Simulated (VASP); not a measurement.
# Na3Ga (Fm-3m) in VASP: further runs

The runs below take Na3Ga through single point, relaxation of cell and atoms, with BLYP+D3(BJ), LDA, r2SCAN+D4.

All numbers are computed with VASP 6.6.1; they aren't measurements. Logs are shortened: lines on timing, memory, paths and dates and some standing lists are left out, and cuts for length are marked.

## (1) The structure

The structure is cubic, space group Fm-3m (No. 225). The conventional cell has a = 7.166 Å, b = 7.166 Å, c = 7.166 Å, α = 90.00°, β = 90.00°, γ = 90.00°. Around Na (site symmetry -43m) lie 4 Na at 3.10 Å and 4 Ga at 3.10 Å. Na (site symmetry m-3m) is surrounded by 8 Na at 3.10 Å. Ga (site symmetry m-3m) has 8 Na at 3.10 Å as nearest neighbours.

The cell comes from a database or a generator and needn't be the stable form of this composition.

## (2) Single point, BLYP+D3(BJ)

File INCAR:

```
PREC     = Accurate       # precision mode
ENCUT    = 520            # plane-wave cutoff, eV
EDIFF    = 1E-6           # SCF threshold, eV
ISMEAR   = 1              # smearing method
SIGMA    = 0.3            # smearing width, eV
LREAL    = F              # projectors in reciprocal space
LASPH    = T              # aspherical terms in the spheres
NELM     = 100            # most SCF steps
ALGO     = Normal         # electronic algorithm
ISIF     = 2              # what is computed and relaxed
LWAVE    = F              # write WAVECAR
LCHARG   = F              # write CHGCAR
GGA      = B5             # functional
ALDAX    = 1.0          
AGGAX    = 1.0          
AGGAC    = 1.0          
ALDAC    = 0.0          
IVDW     = 12             # dispersion correction
VDW_S6   = 1.0          
VDW_S8   = 2.6996       
VDW_A1   = 0.4298       
VDW_A2   = 4.2359       
NBANDS   = 25             # bands
```

File KPOINTS:

```
regular mesh
0
Gamma
  4 4 4
```

File POSCAR:

```
Na3Ga
1.0
    0.0000000000      3.5827598461      3.5827598461
    3.5827598461      0.0000000000      3.5827598461
    3.5827598461      3.5827598461      0.0000000000
Na Ga
3 1
Direct
    0.2500000000      0.2500000000      0.2500000000
    0.7500000000      0.7500000000      0.7500000000
    0.5000000000      0.5000000000      0.5000000000
    0.0000000000      0.0000000000      0.0000000000
```

Potentials or basis: VASP PAW PBE potentials, release 64 (Na_pv, Ga_d).

On the command line:

```sh
cat potpaw_PBE.64/Na_pv/POTCAR potpaw_PBE.64/Ga_d/POTCAR > POTCAR
mpirun -np 1 vasp_std > vasp.out
```

OUTCAR:

```text
PREC = Accurate
   ENCUT = 520
   EDIFF = 1E-6
   ISMEAR = 1
   LREAL = F
   LASPH = T
   NELM = 100
   ISIF = 2
   GGA = B5
   IVDW = 12
 IVDW          = 12

 ion  position               nearest neighbor table
   1  0.250  0.250  0.250-
   2  0.750  0.750  0.750-
   3  0.500  0.500  0.500-
   4  0.000  0.000  0.000-

  LATTYP: Found a face centered cubic cell.
 ALAT       =     7.1655196922

  Lattice vectors:

 A1 = (   0.0000000000,   3.5827598461,   3.5827598461)
 A2 = (   3.5827598461,   0.0000000000,   3.5827598461)
 A3 = (   3.5827598461,   3.5827598461,   0.0000000000)

Analysis of symmetry for initial positions (statically):
=====================================================================
 Subroutine PRICEL returns:
 Original cell was already a primitive cell.

 Routine SETGRP: Setting up the symmetry group for a
 face centered cubic supercell.

 Subroutine GETGRP returns: Found 48 space group operations
 (whereof 48 operations were pure point group operations)
 out of a pool of 48 trial point group operations.

The static configuration has the point symmetry O_h .

Analysis of symmetry for dynamics (positions and initial velocities):
=====================================================================
 Subroutine PRICEL returns:
 Original cell was already a primitive cell.

 Routine SETGRP: Setting up the symmetry group for a
 face centered cubic supercell.

 Subroutine GETGRP returns: Found 48 space group operations
 (whereof 48 operations were pure point group operations)
 out of a pool of 48 trial point group operations.

The dynamic configuration has the point symmetry O_h .

 Subroutine INISYM returns: Found 48 space group operations
 (whereof 48 operations are pure point group operations),
 and found     1 'primitive' translations

----------------------------------------------------------------------------------------

                                     Primitive cell

  volume of cell :      91.9778

  direct lattice vectors                    reciprocal lattice vectors
     0.000000000  3.582759846  3.582759846    -0.139557219  0.139557219  0.139557219
     3.582759846  0.000000000  3.582759846     0.139557219 -0.139557219  0.139557219
     3.582759846  3.582759846  0.000000000     0.139557219  0.139557219 -0.139557219

  length of vectors
     5.066787565  5.066787565  5.066787565     0.241720194  0.241720194  0.241720194

  position of ions in fractional coordinates (direct lattice)
     0.250000000  0.250000000  0.250000000
     0.750000000  0.750000000  0.750000000
     0.500000000  0.500000000  0.500000000
     0.000000000  0.000000000  0.000000000

  ion indices of the primitive-cell ions
   primitive index   ion index
                 1           1
                 2           2
                 3           3
                 4           4

----------------------------------------------------------------------------------------

 KPOINTS: regular mesh

Automatic generation of k-mesh.
 Grid dimensions read from file:
 generate k-points for:    4    4    4

 Generating k-lattice:

  Cartesian coordinates                     Fractional coordinates (reciprocal lattice)
    -0.034889305  0.034889305  0.034889305     0.250000000  0.000000000  0.000000000
     0.034889305 -0.034889305  0.034889305     0.000000000  0.250000000  0.000000000
     0.034889305  0.034889305 -0.034889305     0.000000000  0.000000000  0.250000000

  Length of vectors
     0.060430048  0.060430048  0.060430048

  Shift w.r.t. Gamma in fractional coordinates (k-lattice)
     0.000000000  0.000000000  0.000000000

 Subroutine IBZKPT returns following result:
 ===========================================

 Found      8 irreducible k-points:

 Following reciprocal coordinates:
            Coordinates               Weight
  0.000000  0.000000  0.000000      1.000000
  0.250000  0.000000  0.000000      8.000000
  0.500000  0.000000  0.000000      4.000000
  0.250000  0.250000  0.000000      6.000000
  0.500000  0.250000  0.000000     24.000000
 -0.250000  0.250000  0.000000     12.000000
  0.500000  0.500000  0.000000      3.000000
 -0.250000  0.500000  0.250000      6.000000
   k-points           NKPTS =      8   k-points in BZ     NKDIM =      8   number of bands    NBANDS=     25
   number of dos      NEDOS =    301   number of ions     NIONS =      4
   total plane-waves  NPLWV =  64000
   dimension x,y,z NGX =    40 NGY =   40 NGZ =   40
   dimension x,y,z NGXF=    80 NGYF=   80 NGZF=   80
   ions per type =               3   1
   NGX,Y,Z   is equivalent  to a cutoff of  13.12, 13.12, 13.12 a.u.
   NGXF,Y,Z  is equivalent  to a cutoff of  26.25, 26.25, 26.25 a.u.
 SYSTEM =  unknown system
   PREC   = accura    normal or accurate (medium, high low for compatibility)
   ISTART =      0    job   : 0-new  1-cont  2-samecut
   ICHARG =      2    charge: 1-file 2-atom 10-const
   ISPIN  =      1    spin polarized calculation?
   LNONCOLLINEAR =      F non collinear calculations
   LSORBIT =      F    spin-orbit coupling
   LASPH  =      T    aspherical Exc in radial PAW
   ENCUT  =  520.0 eV  38.22 Ry    6.18 a.u.   9.42  9.42  9.42*2*pi/ulx,y,z
   NELM   =    100;   NELMIN=  2; NELMDL= -5     # of ELM steps
   EDIFF  = 0.1E-05   stopping-criterion for ELM
   LREAL  =      F    real-space projection
   EDIFFG = 0.1E-04   stopping-criterion for IOM
   NSW    =      0    number of steps for IOM
   IBRION =     -1    ionic relax: 0-MD 1-quasi-New 2-CG
   NFREE  =      0    steps in history (QN), initial steepest desc. (CG)
   ISIF   =      2    stress and relaxation
   ISYM   =      2    0-nonsym 1-usesym 2-fastsym
   POTIM  = 0.5000    time-step for ionic-motion
   TEBEG  =    0.0;   TEEND  =   0.0 temperature during run
   PSTRESS=    0.0 pullay stress
   NELECT =      34.0000    total number of electrons
   NUPDOWN=      -1.0000    fix difference up-down
   EMIN   =  10.00;   EMAX   =-10.00  energy-range for DOS
   EFERMI =   0.00;   METHOD = LEGACY
   ISMEAR =     1;   SIGMA  =   0.30  broadening in eV -4-tet -1-fermi 0-gaus
   EFERMI_NEDOS =   21; number of points for ismear=-14 and -15
   IALGO  =     38    algorithm
   IMIX   =      4    mixing-type and parameters
     AMIX     =   0.40;   BMIX     =  1.00
     AMIX_MAG =   1.60;   BMIX_MAG =  1.00
  volume/ion in A,a.u.               =      22.99       155.17
  Fermi-wavevector in a.u.,A,eV,Ry     =   1.174916  2.220269 18.781854  1.380427
  Thomas-Fermi vector in A             =   2.311305
   LORBIT       =      0    0 simple, 1 ext, 2 COOP (PROOUT), +10 PAW based schemes
   GGA     = B5    functional components
   LHFCALC =     F    Hartree Fock is set to
   AEXX    =    0.0000 exact exchange contribution
   IVDW    =    12    specifies the selected vdW correction
   LEPSILON=     F    determine dielectric tensor
   LRPA    =     F    only Hartree local field effects (RPA)
 non-spin polarized calculation
 Methfessel and Paxton  Order N= 1 SIGMA  =   0.30
  energy-cutoff  :      520.00
  volume of cell :       91.98
 maximum number of plane-waves:      2493
 NGX is ok and might be reduce to    40
   NGX = 19   NGY = 19   NGZ = 19

 number of electron      33.9999984 magnetization

 Free energy of the ion-electron system (eV)
  ---------------------------------------------------
  ext. energy  EPLUGINS =         0.00000000
  ---------------------------------------------------
  free energy    TOTEN  =        -5.08085239 eV

  energy without entropy =       -5.05528793  energy(sigma->0) =       -5.07233090

 E-fermi :   2.7889     XC(G=0):  -7.9747

 val. band max:        2.4477768934   @ k =   0.5000   0.5000   0.0000
 cond. band min:       2.8196209494   @ k =   0.5000   0.2500   0.0000
 fundamental gap:      0.3718440559
 Fermi energy:         2.7888577131

 k-point     1 :       0.0000    0.0000    0.0000
  band No.  band energies     occupation
      1     -22.6561      2.00000
      2     -22.6561      2.00000
      3     -22.6561      2.00000
      4     -22.0761      2.00000
      5     -22.0761      2.00000
      6     -22.0761      2.00000
[... 17 lines left out ...]
     24       8.5292     -0.00000
     25       9.0453      0.00000

 k-point     2 :       0.2500    0.0000    0.0000
  band No.  band energies     occupation
      1     -22.6569      2.00000
      2     -22.6569      2.00000
      3     -22.6567      2.00000
      4     -22.0720      2.00000
      5     -22.0720      2.00000
      6     -22.0709      2.00000
[... 17 lines left out ...]
     24       8.0555     -0.00000
     25       8.5113     -0.00000

 k-point     3 :       0.5000    0.0000    0.0000
  band No.  band energies     occupation
      1     -22.6577      2.00000
      2     -22.6577      2.00000
      3     -22.6572      2.00000
      4     -22.0651      2.00000
      5     -22.0642      2.00000
      6     -22.0642      2.00000
[... 17 lines left out ...]
     24      10.2736      0.00000
     25      10.6910      0.00000

 k-point     4 :       0.2500    0.2500    0.0000
  band No.  band energies     occupation
      1     -22.6579      2.00000
      2     -22.6579      2.00000
      3     -22.6554      2.00000
      4     -22.0752      2.00000
      5     -22.0752      2.00000
      6     -22.0669      2.00000
[... 17 lines left out ...]
     24       9.2410      0.00000
     25      10.1497      0.00000

 k-point     5 :       0.5000    0.2500    0.0000
  band No.  band energies     occupation
      1     -22.6587      2.00000
      2     -22.6585      2.00000
      3     -22.6561      2.00000
      4     -22.0775      2.00000
      5     -22.0722      2.00000
      6     -22.0707      2.00000
[... 17 lines left out ...]
     24      10.4264      0.00000
     25      11.0149      0.00000

 k-point     6 :      -0.2500    0.2500    0.0000
  band No.  band energies     occupation
      1     -22.6577      2.00000
      2     -22.6575      2.00000
      3     -22.6574      2.00000
      4     -22.0771      2.00000
      5     -22.0667      2.00000
      6     -22.0625      2.00000
[... 17 lines left out ...]
     24      10.1352      0.00000
     25      10.3113      0.00000

 k-point     7 :       0.5000    0.5000    0.0000
  band No.  band energies     occupation
      1     -22.6597      2.00000
      2     -22.6597      2.00000
      3     -22.6547      2.00000
      4     -22.0846      2.00000
      5     -22.0739      2.00000
      6     -22.0739      2.00000
[... 17 lines left out ...]
     24      11.2507      0.00000
     25      11.5348      0.00000

 k-point     8 :      -0.2500    0.5000    0.2500
  band No.  band energies     occupation
      1     -22.6597      2.00000
      2     -22.6571      2.00000
      3     -22.6571      2.00000
      4     -22.0820      2.00000
      5     -22.0765      2.00000
      6     -22.0615      2.00000
[... 17 lines left out ...]
     24      10.3488      0.00000
     25      11.6810      0.00000

------------------------ aborting loop because EDIFF is reached ----------------------------------------

 Edisp (eV)   -2.29778

 E8    (eV) :    -1.7626

  FORCE on cell =-STRESS in cart. coord.  units (eV):
  Direction    XX          YY          ZZ          XY          YZ          ZX
  --------------------------------------------------------------------------------------
  -------------------------------------------------------------------------------------
  Total      -0.00107    -0.00107    -0.00107    -0.00000    -0.00000     0.00000
  in kB      -0.01857    -0.01857    -0.01857    -0.00000    -0.00000     0.00000
  external pressure =       -0.02 kB  Pullay stress =        0.00 kB

 VOLUME and BASIS-vectors are now :
 -----------------------------------------------------------------------------
  energy-cutoff  :      520.00
  volume of cell :       91.98
      direct lattice vectors                 reciprocal lattice vectors
     0.000000000  3.582759846  3.582759846    -0.139557219  0.139557219  0.139557219
     3.582759846  0.000000000  3.582759846     0.139557219 -0.139557219  0.139557219
     3.582759846  3.582759846  0.000000000     0.139557219  0.139557219 -0.139557219

 POSITION                                       TOTAL-FORCE (eV/Angst)
 -----------------------------------------------------------------------------------
      1.79138      1.79138      1.79138         0.000000      0.000000     -0.000000
      5.37414      5.37414      5.37414        -0.000000     -0.000000      0.000000
      3.58276      3.58276      3.58276        -0.000000     -0.000000     -0.000000
      0.00000      0.00000      0.00000         0.000000     -0.000000     -0.000000
 -----------------------------------------------------------------------------------
    total drift:                               -0.000000      0.000000      0.000000

  FREE ENERGIE OF THE ION-ELECTRON SYSTEM (eV)
  ---------------------------------------------------
  free  energy   TOTEN  =        -7.3786284667 eV

  energy  without entropy=       -7.3530640091  energy(sigma->0) =       -7.37010698
```

Run time: 42 s. Hardware: 1 thread of Intel Xeon Platinum 8259CL at 2.50GHz (Skylake/Cascade Lake), shared host; peak memory 0.24 GiB.

What came out:

```
Free energy                : -7.3786 eV
Pressure                   : 0.0 GPa
Band gap on the k mesh     : none (metal or under the smearing width)
Dispersion energy per atom : -0.574 eV
```

Levels at points of the mesh, in eV from the Fermi level:
```tsv
k point	band 12	band 13	band 14	band 15	band 16	band 17	band 18	band 19	band 20	band 21
(0.00, 0.00, 0.00)	-14.74	-14.73	-14.73	-6.84	1.01	1.01	1.01	1.31	3.97	3.97
(0.50, 0.00, 0.00)	-14.74	-14.73	-14.73	-5.94	-2.69	0.61	0.61	2.16	3.30	3.30
(0.50, 0.50, 0.00)	-14.74	-14.73	-14.73	-5.67	-2.18	-0.34	-0.34	0.59	2.25	7.04
```

Caveat: the k mesh is coarse (spacing up to 0.38 Å⁻¹), so the values aren't converged; the PAW data sets were made with another functional, which shifts forces and pressure a little; pairwise dispersion overbinds metals, which lowers pressure and volume.

## (3) Single point, LDA

This run uses another cell than the first one, of 24.45 Å³/atom, 1.063 times its volume.

File INCAR:

```
  PREC = Accurate
  ENCUT = 520
  EDIFF = 1E-7
  ISMEAR = 1
  SIGMA = 0.3
  LREAL = False
  LASPH = True
  NELM = 100
  ALGO = Normal
  ISIF = 2
  LWAVE = False
  LCHARG = True
  LELF = True
  LVHAR = True
  NBANDS = 25
```

File KPOINTS:

```
Automatic mesh
0
Gamma
  4 4 4
```

File POSCAR:

```
Na3Ga
1.0
    0.0000000000      3.6567027735      3.6567027735
    3.6567027735      0.0000000000      3.6567027735
    3.6567027735      3.6567027735      0.0000000000
Na Ga
3 1
Direct
    0.2500000000      0.2500000000      0.2500000000
    0.7500000000      0.7500000000      0.7500000000
    0.5000000000      0.5000000000      0.5000000000
    0.0000000000      0.0000000000      0.0000000000
```

Potentials or basis: VASP PAW LDA potentials, release 64 (Na_pv, Ga_d).

On the command line:

```sh
cat potpaw_LDA.64/Na_pv/POTCAR potpaw_LDA.64/Ga_d/POTCAR > POTCAR
mpirun -np 1 vasp_std > vasp.out
```

Run time: 25 s. Hardware: 1 thread of Intel Xeon Platinum 8259CL at 2.50GHz (Skylake/Cascade Lake), shared host; peak memory 0.19 GiB.

The run converged. Its results:

```yaml
Free_energy: -7.9055 eV
Pressure: 0.0 GPa
Band_gap_on_the_k_mesh: none (metal or under the smearing width)
```

Levels at points of the mesh, in eV from the Fermi level:
```
           k point  band 12  band 13  band 14  band 15  band 16  band 17  band 18  band 19  band 20  band 21
(0.00, 0.00, 0.00)   -14.88   -14.87   -14.87    -6.65     0.96     1.02     1.02     1.02     3.69     3.69
(0.50, 0.00, 0.00)   -14.88   -14.87   -14.87    -5.80    -2.64     0.62     0.62     1.85     3.06     3.06
(0.50, 0.50, 0.00)   -14.88   -14.88   -14.87    -5.55    -2.14    -0.34    -0.34     0.43     2.04     6.63
```

Caveat: the k mesh is coarse (spacing up to 0.37 Å⁻¹), so the values aren't converged.

## (4) Single point, r2SCAN+D4

This run uses another cell than the first one, of 26.29 Å³/atom, 1.143 times its volume.

File POSCAR:

```
Na3Ga
1.0
    0.0000000000      3.7464702732      3.7464702732
    3.7464702732      0.0000000000      3.7464702732
    3.7464702732      3.7464702732      0.0000000000
Na Ga
3 1
Direct
    0.2500000000      0.2500000000      0.2500000000
    0.7500000000      0.7500000000      0.7500000000
    0.5000000000      0.5000000000      0.5000000000
    0.0000000000      0.0000000000      0.0000000000
```

File INCAR.step1:

```
PREC = Accurate
ENCUT = 520
ISMEAR = 1
SIGMA = 0.3
LREAL = False
LASPH = True
NELM = 60
NBANDS = 25
GGA = PE
ALGO = Normal
EDIFF = 1E-4
LWAVE = True
LCHARG = False
```

File INCAR.step2:

```
PREC = Accurate
ENCUT = 520
EDIFF = 1E-7
ISMEAR = 1
SIGMA = 0.3
LREAL = False
LASPH = True
NELM = 60
ALGO = Normal
ISIF = 2
LWAVE = False
LCHARG = False
METAGGA = R2SCAN
LMIXTAU = True
IVDW = 13
VDW_S6 = 1.0
VDW_S8 = 0.6018749
VDW_A1 = 0.51559235
VDW_A2 = 5.77342911
NBANDS = 25
ISTART = 1
```

KPOINTS is that of step 3.

Potentials or basis: VASP PAW PBE potentials, release 64 (Na_pv, Ga_d).

On the command line:

```sh
cat potpaw_PBE.64/Na_pv/POTCAR potpaw_PBE.64/Ga_d/POTCAR > POTCAR
cp INCAR.step1 INCAR
mpirun -np 1 vasp_std > vasp.out
cp INCAR.step2 INCAR
mpirun -np 1 vasp_std > vasp.out
```

Wall time 2.4 min (1 thread of Intel Xeon Platinum 8259CL at 2.50GHz (Skylake/Cascade Lake), shared host); peak memory 0.26 GiB.

It converged, with:

```
Free energy                : -22.1690 eV
Pressure                   : -0.1 GPa
Band gap on the k mesh     : none (metal or under the smearing width)
Dispersion energy per atom : -0.022 eV
```

Levels at points of the mesh, in eV from the Fermi level:
```tsv
k point	band 14	band 15	band 16	band 17	band 18	band 19
(0.00, 0.00, 0.00)	-15.15	-6.71	1.02	1.02	1.02	1.28
(0.50, 0.00, 0.00)	-15.15	-5.90	-2.53	0.61	0.61	2.15
(0.50, 0.50, 0.00)	-15.15	-5.65	-2.05	-0.34	-0.34	0.71
```

Caveat: the k mesh is coarse (spacing up to 0.36 Å⁻¹), so the values aren't converged; the PAW data sets were made with another functional, which shifts forces and pressure a little; pairwise dispersion overbinds metals, which lowers pressure and volume.

[end of part 1 of 2]
